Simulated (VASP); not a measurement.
MgTi:

```
Ti Mg
1.0
     2.90327    0.00000    0.00000
    -1.45164    2.51431    0.00000
     0.00000    0.00000   14.73245
Ti Mg
3 3
Direct
  0.66667 0.33333 0.16549
  0.00000 0.00000 0.67766
  0.66667 0.33333 0.82125
  0.00000 0.00000 0.33203
  0.66667 0.33333 0.50927
  0.00000 0.00000 0.99430
```

The cell comes from a database or a generator and needn't be the stable form of this composition.

The cell isn't the ideal one: volume scaled by 0.92.

| Item | Value |
| --- | --- |
| Program | VASP 6.6.1 |
| Task | relaxation of the atoms |
| Functional | revPBE |
| Potentials or basis | VASP PAW PBE potentials, release 54 (Ti_sv, Mg) |
| Cutoff | 520 eV |
| k mesh | 10 × 10 × 2 |
| Occupations | methfessel-paxton, width 0.2 eV |
| Spin | no spin polarisation |

At the start: pressure 8.8 GPa; volume 17.92 Å³/atom.

Question: Where does the relaxation end?

Answer: Over 9 steps the energy falls by 3.2 meV/atom; space group P3m1 (No. 156, to 0.05 Å).

Step by step:
| step | energy change (eV) | largest force (eV/Å) | pressure (GPa) |
| --- | --- | --- | --- |
| 1 | 0.0000 | 0.5109 | 8.80 |
| 2 | -0.0153 | 0.1558 | 8.50 |
| 3 | -0.0166 | 0.1568 | 8.38 |
| 4 | -0.0181 | 0.0935 | 8.36 |
| 5 | -0.0188 | 0.0462 | 8.33 |
| 6 | -0.0190 | 0.0297 | 8.34 |
| 7 | -0.0192 | 0.0130 | 8.32 |
| 8 | -0.0192 | 0.0132 | 8.32 |
| 9 | -0.0192 | 0.0041 | 8.30 |

Final structure:
```yaml
crystal:
  lattice:
    - [2.90327, 0.00000, 0.00000]
    - [-1.45164, 2.51431, 0.00000]
    - [0.00000, 0.00000, 14.73245]
  atoms:
    - { symbol: Ti, position: [0.66667, 0.33333, 0.16582] }
    - { symbol: Ti, position: [0.00000, 0.00000, 0.67558] }
    - { symbol: Ti, position: [0.66667, 0.33333, 0.82351] }
    - { symbol: Mg, position: [0.00000, 0.00000, 0.33361] }
    - { symbol: Mg, position: [0.66667, 0.33333, 0.50683] }
    - { symbol: Mg, position: [0.00000, 0.00000, 0.99465] }
```

Caveat: the PAW data sets were made with another functional, which shifts forces and pressure a little.

Cost: the revPBE relaxation behind this (6 atoms in its input) took 9.4 min of wall time on one MPI rank of Intel Xeon Platinum 8488C (Sapphire Rapids). Launch command: `mpirun -np 1 vasp_std > vasp.out`. The host was shared with other jobs, which can slow a run.
